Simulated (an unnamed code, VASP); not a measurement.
**Cross-check of B27P27O (start site: O_i (void)) between VASP and the unnamed code**

Aim: how closely do two programs agree when they are given the same cell, functional and k mesh? The cell is taken from a series of runs on this material, whose earlier steps may have relaxed, scaled, displaced or heated it; both programs get it as it stands.

Calculated with the unnamed code; plane waves, with VASP 6.6.1 beside it; r2SCAN.

### Step 1. The structure

The cell holds 55 atoms: 27 B, 27 P and 1 O. Its edges and angles: a = 9.623 Å, b = 9.623 Å, c = 9.623 Å, α = 60.0°, β = 60.0°, γ = 60.0°. It derives from BP (BP (F-43m)). Nearest the centre at fractional (0.750, 0.083, 0.750): O55 at 1.68 Å, B21 at 1.96 Å, B3 at 1.96 Å, B24 at 2.05 Å, B19 at 2.10 Å, P45 at 2.23 Å, P54 at 2.29 Å, P53 at 2.29 Å. The cell carries charge −2.

As a file:

```xyz
55
Lattice="0.0000 6.8046 6.8046 6.8046 0.0000 6.8046 6.8046 6.8046 0.0000" Properties=species:S:1:pos:R:3 pbc="T T T"
B    13.5900    6.8276    6.8129
B     9.0485    2.2762    6.8125
B    11.3406    4.5444    6.7966
B     9.0225    6.8166    2.2967
B     4.5196    9.0637    9.0620
B     6.7784    4.5405    2.2733
B    11.3215    6.8226    4.5534
B     6.7802    2.2794    4.5445
B     9.0491    4.5498    4.5517
B    13.5956    9.0946    9.0907
B     9.0729    4.5725    9.0451
B    11.3285    6.8282    9.0739
B     2.3781    2.3284    4.4475
B     4.5308    4.5498    4.5253
B     6.7599    6.8233    4.5758
B    11.3277    9.0898    6.8131
B     6.7766    4.5481    6.8127
B     9.0419    6.8427    6.7975
B     6.8264    4.6735   11.2623
B     9.0502    6.8330   11.3319
B     4.5190    9.0636    4.5779
B     9.0535   11.3560    6.8209
B     4.4060    6.7091    6.8379
B     6.5673    8.8671    6.9444
B    11.3168   11.3247    9.1035
B     6.7588    6.8166    9.0697
B     9.0402    9.0806    9.0805
P     3.4445    3.4277    3.3300
P     5.6573    5.6928    3.4037
P     7.9188    7.9739    3.4362
P     5.6496    3.4121    5.6702
P     7.9079    5.6863    5.6792
P    10.1868    7.9801    5.6620
P     7.9168    3.4162    7.9413
P    10.2021    5.7040    7.9073
P    12.4623    7.9620    7.9442
P     3.3429    5.6453    5.6491
P     5.4866    7.7910    5.7386
P     8.1690   10.4687    5.3955
P     5.6211    5.6485    7.9526
P     7.8987    7.9155    7.9798
P    10.1713   10.2106    7.9418
P     7.9272    5.7415   10.1422
P    10.1930    7.9600   10.2102
P    12.4745   10.2200   10.2432
P     3.3465    7.9256    7.9504
P     5.6176   10.2060    7.9697
P     7.9083   12.4759    7.9404
P     5.6440    7.9481   10.2093
P     7.9138   10.2182   10.2136
P    10.1798   12.4842   10.2212
P     7.9125    7.9538   12.4747
P    10.1854   10.2133   12.4835
P    12.4783   12.4921   12.4672
O     7.1304    9.3878    5.7959
```

### Step 2. VASP: single point, r2SCAN

A single point takes one fixed geometry, so differences don't come from the geometry; what else differs is listed under the comparison.

Lines of VASP's logs that name or quote its potential files are left out.

Contents of INCAR:

```
SYSTEM = B27P27O
PREC = Accurate
ENCUT = 580
EDIFF = 1E-06
NELM = 120
ISMEAR = 0
SIGMA = 0.01
LREAL = Auto
ALGO = Normal
METAGGA = R2SCAN
LASPH = .TRUE.
NELECT = 224
NBANDS = 152
LORBIT = 11
LWAVE = .FALSE.
LCHARG = .FALSE.
ISIF = 2
ISYM = 0
GGA_COMPAT = .FALSE.
LMIXTAU = .TRUE.
KPAR = 4
```

Contents of POSCAR:

```
B27P27O
1.0
    0.0000000000      6.8045562257      6.8045562257
    6.8045562257      0.0000000000      6.8045562257
    6.8045562257      6.8045562257      0.0000000000
B P O
27 27 1
Direct
    0.0037140114      0.9975191179      0.9996736389
    0.0029518321      0.9982106059      0.3315651205
    0.0000315289      0.9988043447      0.6678110046
    0.0066719529      0.3308553077      0.9951011373
    0.9997790962      0.3319742495      0.3322256436
    0.0025999549      0.3314793644      0.6646707223
    0.0040007322      0.6651634747      0.9986488559
    0.0032149160      0.6646418651      0.3317715508
    0.0038566879      0.6650616944      0.6647903538
    0.3372570160      0.9987195456      0.9992951942
    0.3339454507      0.9953282051      0.3380318548
    0.3360675947      0.9974296350      0.6674078485
    0.3231517501      0.3304565361      0.0190355519
    0.3339115651      0.3311229371      0.3347269118
    0.3408893109      0.3315690877      0.6618717427
    0.3361849710      0.6650678792      0.9996561371
    0.3368481974      0.6643531371      0.3315353595
    0.3378849754      0.6610735135      0.6677214976
    0.6693574029      0.9857508418      0.0174591682
    0.6697580837      0.9955870056      0.3344272304
    0.6703236957      0.0024388977      0.6616677831
    0.6703866841      0.3320115326      0.9984952784
    0.6716821619      0.3332167013      0.3142953811
    0.6792638727      0.3412868531      0.6238526407
    0.6695112784      0.6683494130      0.9947703514
    0.6706992005      0.6621926189      0.3310775840
    0.6702008577      0.6642663376      0.6642884558
    0.2434524721      0.2459201305      0.2602877073
    0.2527087111      0.2474970564      0.5839051687
    0.2565399362      0.2484456739      0.9153105697
    0.2522294315      0.5810595449      0.2492104927
    0.2540628519      0.5805494725      0.5816045823
    0.2538959260      0.5781906181      0.9188652134
    0.2528237491      0.9142287143      0.2492280123
    0.2505097598      0.9115569221      0.5877474785
    0.2530574203      0.9144247735      0.9170428027
    0.5842816435      0.2459161258      0.2453577058
    0.5910007279      0.2523477044      0.5539717873
    0.5654491995      0.2274770383      0.9730356820
    0.5863757417      0.5823435309      0.2437320961
    0.5875926057      0.5851253999      0.5756664482
    0.5864552569      0.5806783726      0.9141018622
    0.5846414430      0.9058544082      0.2591245726
    0.5861661990      0.9143291962      0.5836349157
    0.5870072246      0.9183373835      0.9149257210
    0.9206697657      0.2477208067      0.2440839051
    0.9227711457      0.2484598895      0.5771027910
    0.9190835593      0.2478363142      0.9143754363
    0.9194943004      0.5808749561      0.2485685399
    0.9198267983      0.5811741183      0.5818459727
    0.9203837277      0.5817302705      0.9142994079
    0.9196774878      0.9136060452      0.2492131528
    0.9193390294      0.9152404758      0.5816133332
    0.9171050694      0.9150807504      0.9187320400
    0.5917512149      0.2600100947      0.7878826783
```

Contents of KPOINTS:

```
Points of the shifted mesh
8
Reciprocal
 0.2500000000  0.2500000000  0.2500000000 1
 0.2500000000  0.2500000000  0.7500000000 1
 0.2500000000  0.7500000000  0.2500000000 1
 0.2500000000  0.7500000000  0.7500000000 1
 0.7500000000  0.2500000000  0.2500000000 1
 0.7500000000  0.2500000000  0.7500000000 1
 0.7500000000  0.7500000000  0.2500000000 1
 0.7500000000  0.7500000000  0.7500000000 1
```

PAW data sets: B, P and O (PBE family, release 64).

Run with:

```
mpirun -np 8 vasp_std
```

Numbers of over 12 decimals in the logs are rounded to 6 here.

Log:

```text
[banner, memory and clock lines left out]
running    8 mpi-ranks, on    1 nodes
[...]
|                                                                             |
|           W    W    AA    RRRRR   N    N  II  N    N   GGGG   !!!           |
|           W    W   A  A   R    R  NN   N  II  NN   N  G    G  !!!           |
|           W    W  A    A  R    R  N N  N  II  N N  N  G       !!!           |
|           W WW W  AAAAAA  RRRRR   N  N N  II  N  N N  G  GGG   !            |
|           WW  WW  A    A  R   R   N   NN  II  N   NN  G    G                |
|           W    W  A    A  R    R  N    N  II  N    N   GGGG   !!!           |
|                                                                             |
|     For optimal performance we recommend to set                             |
|       NCORE = 2 up to number-of-cores-per-socket                            |
|     NCORE specifies how many cores store one orbital (NPAR=cpu/NCORE).      |
|     This setting can greatly improve the performance of VASP for DFT.       |
[...]
DAV:   5    -0.510777781271E+03   -0.43727E-01   -0.43592E-01  3008   0.137E+00BRMIX: very serious problems
 the old and the new charge density differ
 old charge density:   222.00000 new  224.00000
BRMIX: very serious problems
 the old and the new charge density differ
 old charge density:   222.00000 new  224.00000
BRMIX: very serious problems
 the old and the new charge density differ
 old charge density:   222.00000 new  224.00000
BRMIX: very serious problems
 the old and the new charge density differ
 old charge density:   222.00000 new  224.00000
    0.434E+01
DAV:   6    -0.476994831756E+03    0.33783E+02   -0.30584E+01  2720   0.138E+01    0.270E+01
DAV:   7    -0.447164768949E+03    0.29830E+02   -0.14464E+01  2944   0.110E+01    0.626E+00
DAV:   8    -0.454050699468E+03   -0.68859E+01   -0.11642E+01  2736   0.101E+01    0.323E+00
DAV:   9    -0.454639098127E+03   -0.58840E+00   -0.39926E+00  2656   0.528E+00    0.214E+00
[...]
DAV:  17    -0.454917927352E+03   -0.70449E-04   -0.11860E-04  2640   0.443E-02    0.490E-02
DAV:  18    -0.454917895316E+03    0.32036E-04   -0.21232E-05  2984   0.134E-02    0.387E-02
DAV:  19    -0.454917894818E+03    0.49785E-06   -0.26250E-06  2200   0.442E-03
   1 F= -.45491789E+03 E0= -.45491789E+03  d E =-.622249E-05
```

From OUTCAR (step 2):

```text
  Total       32.8691796     32.8823336     29.2099248      2.6556096    -12.3996286    -12.4051091
  in kB       83.5737770     83.6072226     74.2696888      6.7522015    -31.5275225    -31.5414571
  external PRESSURE =      80.4835628 kB  Pullay stress =       0.0000000 kB

 POSITION                                       TOTAL-FORCE (eV/Angst)
 -----------------------------------------------------------------------------------
     13.59001      6.82761      6.81295         0.000998     -0.002422      0.002144
      9.04853      2.27624      6.81247         0.001005     -0.000495      0.001830
     11.34058      4.54437      6.79663        -0.003384      0.001008     -0.000281
      9.02255      6.81662      2.29672         0.002741      0.005373      0.000302
      4.51959      9.06370      9.06199         0.001373      0.002604      0.005343
      6.77836      4.54048      2.27326        -0.000632     -0.001458      0.001040
     11.32150      6.82259      4.55337         0.001131      0.001420     -0.001566
      6.78015      2.27943      4.54447        -0.002552     -0.001383      0.000411
      9.04905      4.54985      4.55169        -0.002261     -0.001278      0.000369
     13.59560      9.09464      9.09073         0.002152     -0.000880     -0.000621
      9.07292      4.57251      9.04512        -0.000483      0.000495      0.001550
     11.32848      6.82821      9.07386         0.000616     -0.001077      0.001628
      2.37814      2.32843      4.44751         0.010794      0.005851      0.000119
      4.53081      4.54979      4.52526         0.000192      0.004356     -0.000013
[...]
-----------------------------------------------------------------------------------
    total drift:                                0.021217     -0.003107      0.005468

  FREE ENERGIE OF THE ION-ELECTRON SYSTEM (eV)
  ---------------------------------------------------
  free  energy   TOTEN  =      -454.9178948181 eV

  energy  without entropy=     -454.9178885956  energy(sigma->0) =     -454.91789171

[... 2 further parts left out ...]
```

The cell is charged against a uniform background.

The run ends at a pressure of 8.05 GPa, with forces up to 0.21 eV/Å.

### Step 3. The unnamed code: single point, r2SCAN

The unnamed code runs on its PAW soft_1 files.

The same cell, functional and mesh now go to the unnamed code.

Contents of input.yaml:

```yaml
crystal:
  checkpoint: "../qm2.relax.run"
  host: checkpoint
total_charge: -2
basis:
  ecutwfc: 500
  xc_grid: 2
hamiltonian:
  xc: r2scan
  pseudopotentials: { kind: paw, paw: { folder: soft_1 } }
kpoints:
  mp_grid: { grid: [2, 2, 2], shift: [0.5, 0.5, 0.5] }
scf:
  occupations: { method: fixed }
  max_iter: 100
output:
  forces: true
  eigenvalues: true
  charged_corrections:
    epsilon: 9.31
    static_epsilon: 9.42
    defect_position: [0.75, 0.083333, 0.75]
  eigenstates: { localisation: true }
  populations: true
  band_densities: [{ bands: [v1, v1] }, { bands: [c1, c1] }]
  write_density: true
  write_potential: true
  volumetric_format: npy
checkpoint:
  read: "../qm2.relax.run"
  write: "../qm2.point.run"
  compress: false
  write_wavefunctions: false
  write_every: 100000
```

Run with:

```
dft run input.yaml --threads 4 --pin off --max-ram 7536MiB --backend cpu --events-out ev --progress --plain --runs-dir out
```

Log:

```text
crystal.checkpoint: the structure is that of <dir>, a `relax` run, at its step 27: its result, under r2scan at a charge of -2 e; 55 atoms read, 0 with a starting moment; crystal.structure_sha256 for this input is
Engine: dft, aarch64-unknown-linux-gnu
Pseudopotentials: kind: paw
Pseudopotential: B, paw, valence charge 3, recommended cutoff 500 eV (meta_gga), soft_1/B.paw
Pseudopotential: P, paw, valence charge 5, recommended cutoff 500 eV (meta_gga), soft_1/P.paw
Pseudopotential: O, paw, valence charge 6, recommended cutoff 500 eV (meta_gga), soft_1/O.paw
Functional definition: r2SCAN
  parameter k0 = 0.174
  parameter k1 = 0.065
  parameter a1 = 4.9479
  exchange = r2scan_x(k0 = k0, k1 = k1, a1 = a1)
  correlation = r2scan_c
Crystal: 55 atoms, lattice volume = 630.129 Å³
Basis set: ecut = 500 eV, 16049 PW (Γ), exchange–correlation on 144×144×144 points (8 copies of the dense FFT grid, shifted against one another)
Bands: 167, of which v1, the nominal top of the filled ones, is band 112 counted from 1 (111 counted from 0)
Symmetry: 1 space group operations
Space group: P1 (ITA 1), of the structure as read, at distance tolerance 8.6e-5 Å
k-points: 4 of 8 (time reversal used)
Non-local potential: B, projectors of the file, l = 0: 2, l = 1: 2, l = 2: 1
Non-local potential: P, projectors of the file, l = 0: 2, l = 1: 2, l = 2: 1
Non-local potential: O, projectors of the file, l = 0: 2, l = 1: 2, l = 2: 1
PAW form: soft (Blöchl's): semilocal exchange-correlation on the pseudo side does not see the compensation charge
PAW frozen core: B, regenerated for the run's functional (the file was generated under x = pbe(κ = 0.804, μ = 0.219515), c = pbe(β = 0.066725))
PAW frozen core: P, regenerated for the run's functional (the file was generated under x = pbe(κ = 0.804, μ = 0.219515), c = pbe(β = 0.066725))
PAW frozen core: O, regenerated for the run's functional (the file was generated under x = pbe(κ = 0.804, μ = 0.219515), c = pbe(β = 0.066725))
PAW one-centre angular grid: B, 302 points (default); XC on 223 of its mesh's 2233 points in the sphere
PAW one-centre angular grid: P, 302 points (default); XC on 160 Gauss nodes
PAW one-centre angular grid: O, 302 points (default); XC on 160 Gauss nodes
Initial density: read from a saved state, or passed on in memory by an earlier SCF of this step, an earlier step, the calling program or the single point that the run made first
Stability of the state it starts from, as read at its close in the unpolarized treatment: not read negative (Ritz values of 1 − χ₀K, real part plus size of imaginary part, from 1.0 to 1.9, by its mixing steps under no symmetry)
Initial wavefunctions: those read from a saved state, or passed on in memory by an earlier step or the calling program
Functional: x = r2scan, c = r2scan; τ floored in thin density (d = 2e-4 eV/Å³)
SCF iter   1: F=—  HF=-25294.328426 eV  |F-HF|=—  |Δ(HF+E_count)|=         —  Δρ=1.19e-6  dr2=6.09e-9  dr2_τ=3.38e-10  ethr=8.61e-12  ⟨swp⟩=3.0  Hψ=1571  notcnv=0
preconditioner: auto → Resta (q_TF=auto, 2.296 Å⁻¹)  ε∞=4.7  [insulator: Δε(μ)=0.053 eV  Ē_g=11.457 eV  n_scr=136 (ndim 8)  ℏωp=22.0 eV  f_vac=0.000  ε∞_Penn≈4.7]
SCF iter   2: F=-25294.328426 eV  HF=-25294.328426 eV  |F-HF|=1.52e-9  |Δ(HF+E_count)|=   2.66e-9  Δρ=7.28e-7  dr2=2.50e-9  dr2_τ=8.19e-11  ethr=2.72e-12  ⟨swp⟩=8.0  Hψ=3105  notcnv=0
SCF 1 converged in 2 iterations: F = -25294.328426 eV  dr2 = 2.50e-9
  greatest PAW one-centre occupation: 0.881 electrons in one spin orbital (limit 2), on the O atom at site 54 (counted from 0), in its partial waves of l = 0
SCF converged after 2 iterations
Free energy (F): -25294.328426 eV
Harris-Foulkes:  -25294.328426 eV  (|F-HF|=1.52e-9)
Internal energy: -25294.328426 eV  (E = F + TS)
E sigma→0 (E₀):  -25294.328426 eV
Fermi energy:    11.099538 eV
--- Per-component energies (eV) ---
  E_band       = 532.321661
  E_kinetic    = 3487.332034
  E_local      = -2182.950366  (includes V_loc(G=0)·N_el)
  E_nonlocal   = 1109.402637
  E_hartree    = 693.197495
  E_xc         = -2839.399897
  E_vxc        = -3085.340836  (∫ρ·V_xc dr)
  E_paw        = -17600.207413  (= ΣΔE_a)
  E_vpaw       = -325.024551  (= ΣTr[D̂ρ^β])
  E_aug_tail   = 0.000290  (compensation charges beyond the density's cutoff)
  E_vtau       = 142.507425  (kinetic-family band-sum trace: ∫τ·v_τ [+ j·A + Jᵃ·Aᵃ] dr)
  E_ewald      = -7958.720583
  E_core_change = -2.982622  (= ΣΔE_core)
  E_smearing   = -0.000000  (= −TS)
  E_closure    = 0.000000  (closes the sum)
  E_deformation_potential = -32.806282  (in the stress; not in F)
  Σ components = -25294.328426   (vs F -25294.328426, Δ=0.00e0)
--- Forces (eV/Å), atoms counted from 1 ---
  atom   1  B     -0.00033791    -0.00045110     0.00173065
  atom   2  P     -0.00163619     0.00093082     0.00396029
[...]
atom  51  B     -0.00285321    -0.00205071     0.00184225
  atom  52  P      0.00459923    -0.00036412     0.00031021
  atom  53  B      0.00143834     0.00045997     0.00169602
  atom  54  P      0.00294865    -0.00436577    -0.00124005
  atom  55  O     -0.01545518    -0.01097856     0.01881146
  max |Σ_I F_I| component: 4.16e-3 eV/Å
--- Charged-cell corrections in eV (Makov–Payne, q = -2.000 e, ε = 9.310 of the electrons, 9.420 with the ions) ---
  F (periodic)     = -25294.328426  (uncorrected; the corrections below are reported, never added to it)
  E_corr1          = +1.042146  (monopole, q²α_M/2εL)
  F Makov-Payne    = n/a  (the rows are of the electrons' constant alone; dft place-levels tells what screens the charge)
  no potential alignment in this run, which stands beside a crystal: run the host's input off dft write-host-input, and read the two finished runs by dft place-levels (neither reads a slab, a wire or a sheet, whose cell leaves a vacuum)
--- Band table (eV) ---
  k-point 0: bands = [... 108 lower, 8.3720, 8.9382, 9.0239, 10.9697, 11.1530, 11.1572, 11.3454, 11.4639, ... 51 higher]
  k-point 1: bands = [... 108 lower, 8.4847, 8.5883, 8.9764, 10.8316, 11.5835, 11.9078, 12.0131, 12.0170, ... 51 higher]
  k-point 2: bands = [... 108 lower, 8.2964, 8.5601, 8.6782, 11.0995, 11.6546, 11.9070, 11.9953, 12.0427, ... 51 higher]
  k-point 3: bands = [... 108 lower, 8.2734, 8.5553, 8.6806, 11.0984, 11.6563, 11.9061, 11.9952, 12.0439, ... 51 higher]
--- Löwdin populations: 55 sites ---
  site symbol       q [e]
     0      B      3.6746
     1      P      4.2984
     2      B      3.6682
     3      P      4.3242
     4      B      3.6628
     5      P      4.3283
     6      B      3.6619
     7      P      4.3235
     8      B      3.6900
     9      P      4.3236
    10      B      3.6678
    11      P      4.3212
    12      B      3.6712
    13      P      4.3272
    14      B      3.6688
    15      P      4.3285
    16      B      3.6656
    17      P      4.3239
    18      B      3.6703
    19      P      4.3062
    20      B      3.6667
    21      P      4.2824
    22      B      3.6691
    23      P      3.9264
[...]
47      P      4.3367
    48      B      3.6610
    49      P      4.3231
    50      B      3.6913
    51      P      4.3236
    52      B      3.6679
    53      P      4.3205
    54      O      6.5997
  spilling = 0.010019 (of n_electrons = 224.000000)
--- Band densities, each state counted as filled ---
  window                                       electrons  max residual (eV)  cut levels
  bands: [v1, v1]                               2.000000             3.5e-9           0
  bands: [c1, c1]                               2.000000             2.0e-5           0
```

It took 29 s on 4 threads of Arm Neoverse V1, shared host; peak memory 2.6 GiB.

### Step 4. Side by side

Known differences besides the potentials themselves: VASP keeps PBE cores, the unnamed code makes them for the functional; fixed occupations in the unnamed code, narrow Gaussian smearing in VASP; the cutoff is 500 eV in the unnamed code and 580 eV in VASP (PREC = Accurate, projectors in real space). Total energies have different zeros and are not compared.

Both answers:

```csv
quantity,unnamed code,VASP,difference
gap on the k mesh (eV),0.053,0.051,+0.003
```

Forces on 7 of the 55 atoms, those with the largest forces and the largest differences (eV/Å; atoms numbered as in POSCAR):

```csv
atom,"unnamed code x, y, z","VASP x, y, z"
B19,"0.000, 0.006, -0.005","0.005, 0.012, -0.001"
B24,"0.006, 0.006, -0.007","-0.071, -0.067, 0.115"
P38,"0.005, 0.004, -0.001","0.022, 0.023, 0.004"
P39,"0.002, 0.004, 0.004","-0.079, -0.083, 0.014"
P41,"-0.001, 0.009, -0.009","-0.003, 0.003, -0.002"
P47,"0.009, -0.003, -0.009","0.006, -0.008, -0.003"
O55,"-0.015, -0.011, 0.019","0.121, 0.127, -0.113"
```

The forces differ by 24 meV/Å r.m.s., where the r.m.s. force is 0.003 eV/Å in the unnamed code and 0.022 eV/Å in VASP: the atoms lie near their places of rest in the unnamed code, so a percentage would say little (all taken over all components). A gap on the mesh is an upper bound, since the band edges may lie between its points. The cell carries a charge of -2 e against a uniform background, so its pressure also hangs on how the neutralising background is counted, and in a defect's cell a gap may be the spacing between its levels.

### Step 5. What came out

* r.m.s. force difference (single point, r2SCAN): 24 meV/Å

**Reading.** The r.m.s. force difference is 24 meV/Å (single point, r2SCAN), beyond the 12 meV/Å picked in this series as the mark of a large difference. What causes the difference of the single point, r2SCAN pair stays open here. How closely two codes agree says nothing of how well the functional describes the real material.

[Lines on the potential files, build, host, timing and source positions are cut from VASP's logs without a mark.]

[Logs are printed without paths, hosts, clocks, repeated set-up lines and the standing remarks that a program may print on its own settings, such as how far it seeks lower states.]

[Hosts, paths, dates, database ids (printed as entryN), source tags and the programs' standing remarks are cut or masked in the printed files.]

[VASP runs that did not converge can be left out without a line of their own.]
